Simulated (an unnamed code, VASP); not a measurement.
**C (Diamond): VASP beside the unnamed code**

Wanted: the spread between two codes on one cell, functional and k mesh. The cell is taken from a series of runs on this material, whose earlier steps may have relaxed, scaled, displaced or heated it; both programs get it as it stands.

Program: the unnamed code. Level of theory: plane waves, with VASP 6.6.1 beside it; LDA. Results are calculated unless marked as measured.

### Step 1. The structure

It takes space group Fd-3m (No. 227, cubic). The conventional cell has a = 3.531 Å, b = 3.531 Å, c = 3.531 Å, α = 90.00°, β = 90.00°, γ = 90.00°. Nearest to C lie 4 C at 1.53 Å.

### Step 2. The unnamed code: single point, LDA

The unnamed code runs on its PAW soft_1 files.

A single point takes one fixed geometry, so differences don't come from the geometry; what else differs is listed under the comparison.

input.yaml

```yaml
crystal:
  lattice:
    - [0.0, 1.7657332854, 1.7657332854]
    - [1.7657332854, 0.0, 1.7657332854]
    - [1.7657332854, 1.7657332854, 0.0]
  atoms:
    - { symbol: C, position: [0.5, 0.5, 0.5] }
    - { symbol: C, position: [0.75, 0.75, 0.75] }
kpoints:
  mp_grid: { grid: [42, 42, 42] }
hamiltonian:
  xc: lda
  pseudopotentials: { kind: paw, paw: { folder: soft_1 }, xc_functional: pbe }
scf:
  occupations: { method: fermi_dirac, width: 0.03 }
output:
  forces: true
  stress: true
  eigenvalues: true
```

Command:

```sh
$ dft run input.yaml --threads 8 --pin off --max-ram 16384MiB --backend cpu --events-out ev --progress --plain --runs-dir out
```

Numbers of over 12 decimals in the logs are rounded to 6 here.

Output:

```text
Engine: dft, x86_64-unknown-linux-gnu
Pseudopotentials: kind: paw
Pseudopotential: C, paw, valence charge 4, recommended cutoff 420 eV (normal), soft_1/C.paw
Functional definition: SPW92
  exchange = slater_x
  correlation = pw_c
Crystal: 2 atoms, lattice volume = 11.010 Å³
Basis set: ecut = 420 eV, 181 PW (Γ)
Bands: 8, of which v1, the nominal top of the filled ones, is band 4 counted from 1 (3 counted from 0)
Symmetry: 48 space group operations
Space group: Fd-3m (ITA 227), of the structure as read, at distance tolerance 2.2e-5 Å
k-points: 1903 of 74088
Non-local potential: C, projectors of the file, l = 0: 2, l = 1: 2, l = 2: 1
PAW form: soft (Blöchl's): semilocal exchange-correlation on the pseudo side does not see the compensation charge
PAW frozen core: C, regenerated for the run's functional, and the local potential with it (the file was generated under x = pbe(κ = 0.804, μ = 0.219515), c = pbe(β = 0.066725))
PAW one-centre angular grid: C, 110 points (default); XC on 64 Gauss nodes
Initial density: superposition of atomic densities (chi_scale 0.1, normalization cell)
Initial wavefunctions: pseudopotential atomic-orbital guess
Functional: x = slater, c = lda
SCF iter   1: F=—  HF=-486.720029 eV  |F-HF|=—  |Δ(HF+E_count)|=         —  Δρ=1.47e-1  dr2=1.68e0  ethr=3.10e-3  ⟨swp⟩=4.8  Hψ=98227  notcnv=0
preconditioner: auto → none  [insulator: Δε(μ)=5.020 eV  Ē_g=19.988 eV  σ=0.030 eV  W_gap=1.00  n_scr=0 (ndim 8)  ℏωp=31.7 eV  f_vac=0.000  D(μ)=0.00/eV (n_scr^D=0)  ε∞_Penn≈3.5]
SCF iter   2: F=—  HF=-486.096538 eV  |F-HF|=—  |Δ(HF+E_count)|=   6.23e-1  Δρ=6.08e-2  dr2=2.74e-1  ethr=3.10e-3  ⟨swp⟩=2.8  Hψ=44354  notcnv=0
SCF iter   3: F=—  HF=-485.990315 eV  |F-HF|=—  |Δ(HF+E_count)|=   1.06e-1  Δρ=3.81e-3  dr2=5.14e-4  ethr=3.10e-3  ⟨swp⟩=2.3  Hψ=30102  notcnv=0
SCF iter   4: F=—  HF=-485.990476 eV  |F-HF|=—  |Δ(HF+E_count)|=   1.60e-4  Δρ=1.48e-4  dr2=8.86e-7  ethr=6.43e-6  ⟨swp⟩=2.8  Hψ=27838  notcnv=0
SCF iter   5: F=—  HF=-485.990476 eV  |F-HF|=—  |Δ(HF+E_count)|=   8.79e-7  Δρ=1.98e-5  dr2=1.00e-8  ethr=1.11e-8  ⟨swp⟩=1.9  Hψ=20358  notcnv=0
SCF iter   6: F=-485.990476 eV  HF=-485.990476 eV  |F-HF|=8.53e-13  |Δ(HF+E_count)|=   5.40e-9  Δρ=2.87e-7  dr2=2.32e-12  ethr=1.25e-10  ⟨swp⟩=2.2  Hψ=50965  notcnv=0
SCF 1 converged in 6 iterations: F = -485.990476 eV  dr2 = 2.32e-12
  greatest PAW one-centre occupation: 0.643 electrons in one spin orbital (limit 2), on the C atom at site 1 (counted from 0), in its partial waves of l = 0
SCF converged after 6 iterations
Free energy (F): -485.990476 eV
Harris-Foulkes:  -485.990476 eV  (|F-HF|=8.53e-13)
Internal energy: -485.990476 eV  (E = F + TS)
E sigma→0 (E₀):  -485.990476 eV
Fermi energy:    15.720087 eV
--- Per-component energies (eV) ---
  E_band       = 36.334501
  E_kinetic    = 181.636387
  E_local      = -109.826644  (includes V_loc(G=0)·N_el)
  E_nonlocal   = 48.022780
  E_hartree    = 25.831117
  E_xc         = -95.202674
  E_vxc        = -117.918605  (∫ρ·V_xc dr)
  E_paw        = -185.140232  (= ΣΔE_a)
  E_vpaw       = -17.241687  (= ΣTr[D̂ρ^β])
  E_aug_tail   = 0.000038  (compensation charges beyond the density's cutoff)
  E_ewald      = -351.436914
  E_core_change = 0.125665  (= ΣΔE_core)
  E_smearing   = -0.000000  (= −TS)
  E_closure    = -0.000000  (closes the sum)
  Σ components = -485.990476   (vs F -485.990476, Δ=0.00e0)
--- Forces (eV/Å), atoms counted from 1 ---
  atom   1  C      0.00000000     0.00000000    -0.00000000
  atom   2  C      0.00000000     0.00000000     0.00000000
  max |Σ_I F_I| component: 1.05e-16 eV/Å
--- Stress (GPa, compression-positive) ---
       -0.008148       0.000000      -0.000000
        0.000000      -0.008148      -0.000000
        0.000000      -0.000000      -0.008148
  P = ⅓ Tr σ = -0.0081 GPa (-0.081 kbar)
--- Band table (eV; the first three rows and the last of 1903) ---
  k-point 0: bands = ["-8.1014", "13.6386", "13.6386", "13.6386", "19.2618", "19.2618", "19.2618", "27.7961"]
  k-point 1: bands = ["-8.0855", "13.5204", "13.6083", "13.6083", "19.3001", "19.3001", "19.3371", "27.8047"]
  k-point 2: bands = ["-8.0375", "13.1894", "13.5214", "13.5214", "19.4118", "19.4118", "19.5465", "27.8317"]
  k-point 1902: bands = ["1.6786", "1.6786", "5.0254", "5.0254", "24.1192", "24.1192", "26.4240", "26.4240"]
```

Run time: 2.2 s. Hardware: 8 threads of Intel Xeon at 2.70GHz, shared host; peak memory 0.54 GiB.

The column dr2 measures how far the density is from self-consistency, as an energy; F and HF (Harris–Foulkes) agree once it is small.

The run ends at a pressure of -0.01 GPa.

### Step 3. VASP: single point, LDA

The same cell, functional (in two slightly different forms), mesh and smearing now go to VASP, with its own data sets.

Lines of VASP's logs that name or quote its potential files are left out.

INCAR

```
SYSTEM = C
PREC = Accurate
ENCUT = 600
EDIFF = 1E-06
NELM = 120
ISMEAR = -1
SIGMA = 0.03
LREAL = .FALSE.
ALGO = Normal
GGA = PW92
NBANDS = 10
LORBIT = 11
LWAVE = .FALSE.
LCHARG = .FALSE.
ISIF = 2
LASPH = .TRUE.
GGA_COMPAT = .FALSE.
EFERMI = MIDGAP
```

POSCAR

```
C
1.0
    0.0000000000      1.7657332854      1.7657332854
    1.7657332854      0.0000000000      1.7657332854
    1.7657332854      1.7657332854      0.0000000000
C
2
Direct
    0.5000000000      0.5000000000      0.5000000000
    0.7500000000      0.7500000000      0.7500000000
```

KPOINTS

```
Automatic mesh
0
Gamma
42 42 42
0 0 0
```

PAW data sets: C (LDA family, release 64).

Command:

```sh
$ mpirun -np 1 vasp_std
```

Output:

```text
[banner, memory and clock lines left out]
running    1 mpi-ranks, on    1 nodes
 distrk:  each k-point on    1 cores,    1 groups
 distr:  one band on    1 cores,    1 groups

 POSCAR found type information on POSCAR C
 POSCAR found :  1 types and       2 ions
|                                                                             |
|               ----> ADVICE to this user running VASP <----                  |
|                                                                             |
|     You enforced a specific xc type in the INCAR file but a different       |
|     [... a line on the potential file left out ...]
|     I HOPE YOU KNOW WHAT YOU ARE DOING!                                     |
|                                                                             |

 LDA part: xc-table for (Slater(with rela. corr.)+PW92), standard interpolation
 POSCAR, INCAR and KPOINTS ok, starting setup
 FFT: planning ... GRIDC
 FFT: planning ... GRID_SOFT
 FFT: planning ... GRID
 WAVECAR not read
 entering main loop
       N       E                     dE             d eps       ncg     rms          rms(c)
DAV:   1     0.292304635439E+00    0.29230E+00   -0.52799E+03 39758   0.863E+02
DAV:   2    -0.207557403923E+02   -0.21048E+02   -0.20384E+02 51704   0.138E+02
DAV:   3    -0.211470437890E+02   -0.39130E+00   -0.39030E+00 45198   0.151E+01
DAV:   4    -0.211478986996E+02   -0.85491E-03   -0.85486E-03 41470   0.829E-01
DAV:   5    -0.211478999232E+02   -0.12236E-05   -0.12236E-05 43436   0.305E-02    0.589E+00
DAV:   6    -0.205031569624E+02    0.64474E+00   -0.36986E-01 39812   0.451E+00    0.341E+00
DAV:   7    -0.202788299245E+02    0.22433E+00   -0.43418E-01 41988   0.489E+00    0.751E-01
DAV:   8    -0.202786564366E+02    0.17349E-03   -0.91627E-03 40866   0.867E-01    0.264E-02
DAV:   9    -0.202786441023E+02    0.12334E-04   -0.34086E-05 43640   0.499E-02    0.193E-02
DAV:  10    -0.202786454527E+02   -0.13504E-05   -0.17742E-06 41126   0.121E-02    0.452E-03
DAV:  11    -0.202786453850E+02    0.67781E-07   -0.55933E-08 21206   0.199E-03
   1 F= -.20278645E+02 E0= -.20278645E+02  d E =0.000000E+00
```

Parts of OUTCAR (step 3):

```text
ion  position               nearest neighbor table
   1  0.500  0.500  0.500-   2 1.53   2 1.53   2 1.53   2 1.53
   2  0.750  0.750  0.750-   1 1.53   1 1.53   1 1.53   1 1.53

  LATTYP: Found a face centered cubic cell.
 ALAT       =     3.5314665708

 Subroutine GETGRP returns: Found 48 space group operations
 (whereof 24 operations were pure point group operations)

The static configuration has the point symmetry T_d .
 The point group associated with its full space group is O_h .

 Found   1903 irreducible k-points:

   k-points           NKPTS =   1903   k-points in BZ     NKDIM =   1903   number of bands    NBANDS=     10

   dimension x,y,z NGX =    20 NGY =   20 NGZ =   20
   dimension x,y,z NGXF=    40 NGYF=   40 NGZF=   40

   ENCUT  =  600.0 eV  44.10 Ry    6.64 a.u.   4.99  4.99  4.99*2*pi/ulx,y,z

   NELECT =       8.0000    total number of electrons

 k-points in reciprocal lattice and weights: Automatic mesh
   0.00000000  0.00000000  0.00000000       0.000
   0.02380952  0.00000000  0.00000000       0.000
   0.04761905  0.00000000  0.00000000       0.000
   0.07142857  0.00000000  0.00000000       0.000
   0.09523810  0.00000000  0.00000000       0.000
   0.11904762  0.00000000  0.00000000       0.000
   0.14285714  0.00000000  0.00000000       0.000
   0.16666667  0.00000000  0.00000000       0.000
   0.19047619  0.00000000  0.00000000       0.000
[...]
-0.26190476  0.47619048  0.23809524       0.000
  -0.26190476  0.50000000  0.23809524       0.000

 average (electrostatic) potential at core
       1 -49.0820       2 -49.0820

 E-fermi :  12.2431

 k-point     1 :       0.0000    0.0000    0.0000
  band No.  band energies     occupation
      1     -11.5599      2.00000
      2      10.1545      2.00000
      3      10.1545      2.00000
      4      10.1545      2.00000
      5      15.7844      0.00000
      6      15.7844      0.00000
      7      15.7844      0.00000
      8      24.3996      0.00000
      9      29.5640      0.00000
    ...

 k-point     2 :       0.0238    0.0000    0.0000
  band No.  band energies     occupation
      1     -11.5439      2.00000
      2      10.0375      2.00000
      3      10.1247      2.00000
      4      10.1247      2.00000
      5      15.8231      0.00000
      6      15.8231      0.00000
      7      15.8609      0.00000
      8      24.4085      0.00000
      9      29.5913      0.00000
    ...

 k-point     3 :       0.0476    0.0000    0.0000
  band No.  band energies     occupation
      1     -11.4959      2.00000
      2       9.7071      2.00000
      3      10.0384      2.00000
      4      10.0384      2.00000
      5      15.9355      0.00000
      6      15.9355      0.00000
      7      16.0707      0.00000
      8      24.4351      0.00000
      9      29.6712      0.00000
    ...

  Total        0.0113329      0.0113329      0.0113329      0.0000000      0.0000000     -0.0000000
  in kB        1.6490920      1.6490920      1.6490920      0.0000000      0.0000000     -0.0000000
  external PRESSURE =       1.6490920 kB  Pullay stress =       0.0000000 kB

  energy-cutoff  :      600.00
  volume of cell :       11.01
      direct lattice vectors                 reciprocal lattice vectors
     0.000000000  1.765733285  1.765733285    -0.283168474  0.283168474  0.283168474
     1.765733285  0.000000000  1.765733285     0.283168474 -0.283168474  0.283168474
     1.765733285  1.765733285  0.000000000     0.283168474  0.283168474 -0.283168474

 POSITION                                       TOTAL-FORCE (eV/Angst)
 -----------------------------------------------------------------------------------
      1.76573      1.76573      1.76573         0.000000      0.000000      0.000000
      2.64860      2.64860      2.64860        -0.000000     -0.000000     -0.000000
 -----------------------------------------------------------------------------------
    total drift:                                0.000000     -0.000000      0.000000

  FREE ENERGIE OF THE ION-ELECTRON SYSTEM (eV)
  ---------------------------------------------------
  free  energy   TOTEN  =       -20.2786453850 eV

  energy  without entropy=      -20.2786453850  energy(sigma->0) =      -20.27864538

 total charge
# of ion       s       p       d       tot
------------------------------------------
    1        0.822   1.786   0.000   2.608
    2        0.822   1.786   0.000   2.608
--------------------------------------------------
tot          1.644   3.572   0.000   5.217

[... 3 further parts left out ...]
```

The run ends at a pressure of 0.16 GPa.

### Step 4. Comparison

Known differences besides the potentials themselves: the cutoff is 420 eV in the unnamed code and 600 eV in VASP; VASP's log shows a relativistic correction to its local exchange, the unnamed code's none. Total energies have different zeros and are not compared.

Both answers:

| quantity | unnamed code | VASP | difference |
| --- | --- | --- | --- |
| pressure (GPa) | -0.01 | 0.16 | -0.17 |
| gap on the k mesh (eV) | 4.176 | 4.177 | -0.001 |

A gap on the mesh is an upper bound, since the band edges may lie between its points.

### Step 5. Summary of results

```json
{
 "difference in gap on the k mesh (single point, LDA)": "-9.6e-4 eV"
}
```

The difference in gap on the k mesh is -9.6e-4 eV (single point, LDA), within the 0.08 eV picked in this series as the mark of a large difference. 6 further pairs of this series are not shown here. Such differences can come from data sets, numerical settings and the points named under the comparisons, not from the functional's error against experiment.

[Lines on the potential files, build, host, timing and source positions are cut from VASP's logs without a mark.]

[Logs are printed without paths, hosts, clocks, repeated set-up lines and the standing remarks that a program may print on its own settings, such as how far it seeks lower states.]

[Hosts, paths, dates, database ids (printed as entryN), source tags and the programs' standing remarks are cut or masked in the printed files.]

[VASP runs that did not converge can be left out without a line of their own.]
